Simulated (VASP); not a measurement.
# Sr2CuO4 (I4/mmm) in VASP: single point with PBEsol

Aim: the single point of Sr2CuO4 with PBEsol.

Program: VASP 6.6.1. These are calculated values, not measurements. Logs are shortened: lines on timing, memory, paths and dates and some standing lists are left out, and cuts for length are marked.

**1. The cell of the first run**

It takes space group I4/mmm (No. 139, tetragonal). Conventional cell: a = 3.851 Å, b = 3.851 Å, c = 12.278 Å, α = 90.00°, β = 90.00°, γ = 90.00°. Sr (site symmetry 4mm) has 9 O at 2.49 to 2.73 Å and 4 Cu at 3.23 Å within 3.3 Å. Cu (site symmetry 4/mmm) has 6 O at 1.92 to 1.93 Å within 2.5 Å. O (site symmetry mmm) has 2 Cu at 1.93 Å and 4 Sr at 2.59 Å within 2.6 Å. O (site symmetry 4mm) has 1 Cu at 1.92 Å and 1 Sr at 2.49 Å within 2.5 Å.

**2. Single point, PBEsol**

File INCAR:

```
  PREC = Accurate
  ENCUT = 600
  EDIFF = 1E-6
  ISMEAR = 0
  SIGMA = 0.1
  LREAL = False
  LASPH = True
  NELM = 120
  ALGO = Normal
  ISIF = 2
  LWAVE = False
  LCHARG = True
  GGA = PS
  LELF = True
  LVHAR = True
  NBANDS = 36
  GGA_COMPAT = False
```

File KPOINTS:

```
regular mesh
0
Gamma
  6 6 6
```

File POSCAR:

```
Sr2CuO4
1.0
   -1.9256618300      1.9256618300      6.1388981800
    1.9256618300     -1.9256618300      6.1388981800
    1.9256618300      1.9256618300     -6.1388981800
Sr Cu O
2 1 4
Direct
    0.3590217800      0.3590217800      0.0000000000
    0.6409782200      0.6409782200      0.0000000000
    0.0000000000      0.0000000000      0.0000000000
    0.5000000000      0.0000000000      0.5000000000
    0.1559911600      0.1559911600      0.0000000000
    0.8440088400      0.8440088400      0.0000000000
    0.0000000000      0.5000000000      0.5000000000
```

Potentials or basis: VASP PAW PBE potentials, release 64 (Sr_sv, Cu, O).

On the command line:

```
$ cat potpaw_PBE.64/Sr_sv/POTCAR potpaw_PBE.64/Cu/POTCAR potpaw_PBE.64/O/POTCAR > POTCAR
$ mpirun -np 1 vasp_std > vasp.out
```

OUTCAR:

```text
PREC = Accurate
   ENCUT = 600
   EDIFF = 1E-6
   ISMEAR = 0
   LREAL = False
   LASPH = True
   NELM = 120
   ISIF = 2
   GGA = PS

 ion  position               nearest neighbor table
   1  0.359  0.359  0.000-   5 2.49   4 2.59   7 2.59   4 2.59   7 2.59   6 2.73   6 2.73   6 2.73
                             6 2.73   3 3.23   3 3.23   3 3.23   3 3.23   2 3.46   2 3.82   2 3.82
   2  0.641  0.641  0.000-   6 2.49   4 2.59   7 2.59   4 2.59   7 2.59   5 2.73   5 2.73   5 2.73
                             5 2.73   3 3.23   3 3.23   3 3.23   3 3.23   1 3.46   1 3.82   1 3.82
   3  0.000  0.000  0.000-   5 1.92   6 1.92   4 1.93   7 1.93   7 1.93   4 1.93   2 3.23   2 3.23
                             1 3.23   1 3.23   2 3.23   1 3.23   2 3.23   1 3.23
   4  0.500  0.000  0.500-   3 1.93   3 1.93   2 2.59   2 2.59   1 2.59   1 2.59
   5  0.156  0.156  0.000-   3 1.92   1 2.49   2 2.73   2 2.73   2 2.73   2 2.73
   6  0.844  0.844  0.000-   3 1.92   2 2.49   1 2.73   1 2.73   1 2.73   1 2.73
   7  0.000  0.500  0.500-   3 1.93   3 1.93   2 2.59   2 2.59   1 2.59   1 2.59

  LATTYP: Found a body centered tetragonal cell.
 ALAT       =     3.8513236600
 C/A-ratio  =     3.1879419763

  Lattice vectors:

 A1 = (  -1.9256618300,   1.9256618300,   6.1388981800)
 A2 = (   1.9256618300,  -1.9256618300,   6.1388981800)
 A3 = (   1.9256618300,   1.9256618300,  -6.1388981800)

Analysis of symmetry for initial positions (statically):
=====================================================================
 Subroutine PRICEL returns:
 Original cell was already a primitive cell.

 Routine SETGRP: Setting up the symmetry group for a
 body centered tetragonal supercell.

 Subroutine GETGRP returns: Found 16 space group operations
 (whereof 16 operations were pure point group operations)
 out of a pool of 16 trial point group operations.

The static configuration has the point symmetry D_4h.

Analysis of symmetry for dynamics (positions and initial velocities):
=====================================================================
 Subroutine PRICEL returns:
 Original cell was already a primitive cell.

 Routine SETGRP: Setting up the symmetry group for a
 body centered tetragonal supercell.

 Subroutine GETGRP returns: Found 16 space group operations
 (whereof 16 operations were pure point group operations)
 out of a pool of 16 trial point group operations.

The dynamic configuration has the point symmetry D_4h.

 Subroutine INISYM returns: Found 16 space group operations
 (whereof 16 operations are pure point group operations),
 and found     1 'primitive' translations

[... 111 lines left out ...]
   ISYM   =      2    0-nonsym 1-usesym 2-fastsym
   POTIM  = 0.5000    time-step for ionic-motion
   TEBEG  =    0.0;   TEEND  =   0.0 temperature during run
   PSTRESS=    0.0 pullay stress
   NELECT =      55.0000    total number of electrons
   NUPDOWN=      -1.0000    fix difference up-down
   EMIN   =  10.00;   EMAX   =-10.00  energy-range for DOS
   EFERMI =   0.00;   METHOD = LEGACY
   ISMEAR =     0;   SIGMA  =   0.10  broadening in eV -4-tet -1-fermi 0-gaus
   EFERMI_NEDOS =   21; number of points for ismear=-14 and -15
   IALGO  =     38    algorithm
   IMIX   =      4    mixing-type and parameters
     AMIX     =   0.40;   BMIX     =  1.00
     AMIX_MAG =   1.60;   BMIX_MAG =  1.00
  volume/ion in A,a.u.               =      13.01        87.78
  Fermi-wavevector in a.u.,A,eV,Ry     =   1.383860  2.615117 26.056099  1.915069
  Thomas-Fermi vector in A             =   2.508419
   LORBIT       =      0    0 simple, 1 ext, 2 COOP (PROOUT), +10 PAW based schemes
   GGA     = PS    functional components
   LHFCALC =     F    Hartree Fock is set to
   AEXX    =    0.0000 exact exchange contribution
   IVDW    =     0    specifies the selected vdW correction
   LEPSILON=     F    determine dielectric tensor
   LRPA    =     F    only Hartree local field effects (RPA)
 non-spin polarized calculation
 Gauss-broadening in eV      SIGMA  =   0.10
  energy-cutoff  :      600.00
  volume of cell :       91.06
 maximum number of plane-waves:      3057
 NGX is ok and might be reduce to    54
   NGX = 27   NGY = 27   NGZ = 27

 number of electron      54.9999997 magnetization

 Free energy of the ion-electron system (eV)
  ---------------------------------------------------
  ext. energy  EPLUGINS =         0.00000000
  ---------------------------------------------------
  free energy    TOTEN  =       -41.84813634 eV

  energy without entropy =      -41.82387518  energy(sigma->0) =      -41.83600576

 E-fermi :   2.5442     XC(G=0): -11.0841

 val. band max:        2.5141525746   @ k =   0.5000   0.1667   0.0000
 cond. band min:       2.5600382392   @ k =   0.5000   0.5000   0.3333
 fundamental gap:      0.0458856646
 Fermi energy:         2.5442035660

 k-point     1 :       0.0000    0.0000    0.0000
  band No.  band energies     occupation
      1     -29.6474      2.00000
      2     -29.5465      2.00000
      3     -15.4030      2.00000
      4     -13.7878      2.00000
      5     -13.7129      2.00000
      6     -13.5128      2.00000
[... 925 lines left out ...]
     35      10.8186      0.00000
     36      11.0269      0.00000

 [... further k-points ...]

------------------------ aborting loop because EDIFF is reached ----------------------------------------

  FORCE on cell =-STRESS in cart. coord.  units (eV):
  Direction    XX          YY          ZZ          XY          YZ          ZX
  --------------------------------------------------------------------------------------
  -------------------------------------------------------------------------------------
  Total       -0.5959534     -0.5959534     -0.8881467      0.0000000      0.0000000      0.0000000
  in kB      -10.4860619    -10.4860619    -15.6273318      0.0000000      0.0000000      0.0000000
  external PRESSURE =     -12.1998185 kB  Pullay stress =       0.0000000 kB

 VOLUME and BASIS-vectors are now :
 -----------------------------------------------------------------------------
  energy-cutoff  :      600.00
  volume of cell :       91.06
      direct lattice vectors                 reciprocal lattice vectors
    -1.925661830  1.925661830  6.138898180     0.000000000  0.259650990  0.081447841
     1.925661830 -1.925661830  6.138898180     0.259650990  0.000000000  0.081447841
     1.925661830  1.925661830 -6.138898180     0.259650990  0.259650990  0.000000000

 POSITION                                       TOTAL-FORCE (eV/Angst)
 -----------------------------------------------------------------------------------
      0.00000      0.00000      4.40800         0.000000      0.000000      0.098857
      0.00000      0.00000      7.86980         0.000000      0.000000     -0.098857
      0.00000      0.00000      0.00000         0.000000      0.000000      0.000000
      0.00000      1.92566      0.00000         0.000000      0.000000      0.000000
      0.00000      0.00000      1.91523        -0.000000     -0.000000      0.142293
      0.00000      0.00000     10.36257        -0.000000     -0.000000     -0.142293
      1.92566      0.00000      0.00000         0.000000      0.000000      0.000000
 -----------------------------------------------------------------------------------
    total drift:                                0.000000     -0.000000     -0.000000

  FREE ENERGIE OF THE ION-ELECTRON SYSTEM (eV)
  ---------------------------------------------------
  free  energy   TOTEN  =       -41.8481363448 eV

  energy  without entropy=      -41.8238751771  energy(sigma->0) =      -41.83600576
```

OSZICAR:

```text
N       E                     dE             d eps       ncg     rms          rms(c)
DAV:   1     0.615577745229E+03    0.61558E+03   -0.29641E+04  2168   0.192E+03
DAV:   2     0.272363569615E+02   -0.58834E+03   -0.55630E+03  2360   0.480E+02
DAV:   3    -0.527564465209E+02   -0.79993E+02   -0.78102E+02  3104   0.166E+02
DAV:   4    -0.567541677866E+02   -0.39977E+01   -0.39814E+01  3568   0.334E+01
DAV:   5    -0.568940567122E+02   -0.13989E+00   -0.13978E+00  3084   0.483E+00    0.376E+01
DAV:   6    -0.578603518460E+02   -0.96630E+00   -0.14915E+02  3084   0.183E+02    0.299E+01
DAV:   7    -0.422744759205E+02    0.15586E+02   -0.44001E+01  2928   0.196E+02    0.183E+01
DAV:   8    -0.421414490292E+02    0.13303E+00   -0.10954E+01  3416   0.428E+01    0.108E+01
DAV:   9    -0.419112405698E+02    0.23021E+00   -0.15321E+00  3196   0.151E+01    0.228E+00
DAV:  10    -0.418508061826E+02    0.60434E-01   -0.28218E-01  3480   0.550E+00    0.835E-01
DAV:  11    -0.418483574782E+02    0.24487E-02   -0.31175E-02  3420   0.289E+00    0.393E-01
DAV:  12    -0.418483554046E+02    0.20736E-05   -0.52872E-03  3368   0.110E+00    0.268E-01
DAV:  13    -0.418482860308E+02    0.69374E-04   -0.26552E-03  3080   0.147E+00    0.136E-01
DAV:  14    -0.418484602516E+02   -0.17422E-03   -0.20103E-03  2608   0.141E+00    0.166E-01
DAV:  15    -0.418481516713E+02    0.30858E-03   -0.91547E-04  2564   0.969E-01    0.415E-02
DAV:  16    -0.418481365440E+02    0.15127E-04   -0.93869E-05  3504   0.167E-01    0.785E-03
DAV:  17    -0.418481365272E+02    0.16824E-07   -0.10820E-05  2772   0.254E-02    0.527E-03
DAV:  18    -0.418481363448E+02    0.18238E-06   -0.10654E-06  1440   0.265E-02
   1 F= -.41848136E+02 E0= -.41836006E+02  d E =-.242612E-01
```

stdout:

```text
POSCAR found type information on POSCAR SrCuO
 POSCAR found :  3 types and       7 ions
 scaLAPACK will be used
 -----------------------------------------------------------------------------
|                                                                             |
|                                                                             |
|     You enforced a specific xc type in the INCAR file but a different       |
|     I HOPE YOU KNOW WHAT YOU ARE DOING!                                     |
|                                                                             |
 -----------------------------------------------------------------------------

 LDA part: xc-table for (Slater+PW92), standard interpolation
 POSCAR, INCAR and KPOINTS ok, starting setup
 FFT: planning ... GRIDC
 FFT: planning ... GRID_SOFT
 FFT: planning ... GRID
 WAVECAR not read
 entering main loop
```

Run time: 7.8 min. Hardware: 1 thread of Intel Xeon 8259CL, shared host; peak memory 0.46 GiB.

What came out:

* Free energy: -41.8481 eV
* Pressure: -1.2 GPa
* Largest force: 0.142 eV/Å
* Band gap on the k mesh: zero (an odd number of electrons rules out a gap without spin polarisation)

Forces on the atoms (eV/Å):
```
Sr   0.000  0.000  0.099
Sr   0.000  0.000 -0.099
Cu   0.000  0.000  0.000
O    0.000  0.000  0.000
O    0.000  0.000  0.142
O    0.000  0.000 -0.142
O    0.000  0.000  0.000
```

Caveat: the PAW data sets were made with another functional, which shifts forces and pressure a little; an odd number of electrons without spin polarisation forces a metal; a magnetic or distorted state may lie lower; semilocal functionals often make such compounds metallic where correlation or magnetic order opens a gap, which also shifts bond lengths. With open d or f shells a metallic result of PBEsol can be an artefact of self-interaction; +U or a hybrid may open a gap.

The gap in the log of VASP goes by the Fermi energy; the results here count the filled bands.